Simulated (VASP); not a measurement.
A run of VASP 6.6.1:

File INCAR:

```
ALGO     = Normal         # electronic algorithm
EDIFF    = 1E-7           # SCF threshold, eV
ENCUT    = 520            # plane-wave cutoff, eV
GGA      = PS             # functional
ISIF     = 2              # what is computed and relaxed
ISMEAR   = -1             # smearing method
LASPH    = T              # aspherical terms in the spheres
LCHARG   = T              # write CHGCAR
LELF     = T              # ELF
LREAL    = F              # projectors in reciprocal space
LVHAR    = T            
LWAVE    = F              # write WAVECAR
NBANDS   = 13             # bands
NELM     = 100            # most SCF steps
PREC     = Accurate       # precision mode
SIGMA    = 0.02           # smearing width, eV
```

The input KPOINTS:

```
k-points
0
Gamma
  10 10 10
```

Contents of POSCAR:

```
CaMg
1.0
    3.9223110910      0.0000000000      0.0000000000
    0.0000000000      3.9223110910      0.0000000000
    0.0000000000      0.0000000000      3.9223110910
Ca Mg
1 1
Direct
    0.0000000000      0.0000000000      0.0000000000
    0.5000000000      0.5000000000      0.5000000000
```

Potentials or basis: VASP PAW PBE potentials, release 64 (Ca_sv, Mg).

Run with:

```sh
$ cat potpaw_PBE.64/Ca_sv/POTCAR potpaw_PBE.64/Mg/POTCAR > POTCAR
$ mpirun -np 1 vasp_std > vasp.out
```

Hardware: 1 thread of Intel(R) Xeon(R) Platinum 8175M CPU @ 2.50GHz (Skylake/Cascade Lake), with other jobs on the host.

Question: How long does it take, and how much memory?

Answer: Run time: 47 s on 1 thread of Intel(R) Xeon(R) Platinum 8175M CPU @ 2.50GHz (Skylake/Cascade Lake), with other jobs on the host, peak memory 0.2 GiB. Counts: scf iterations 12, k points 56.
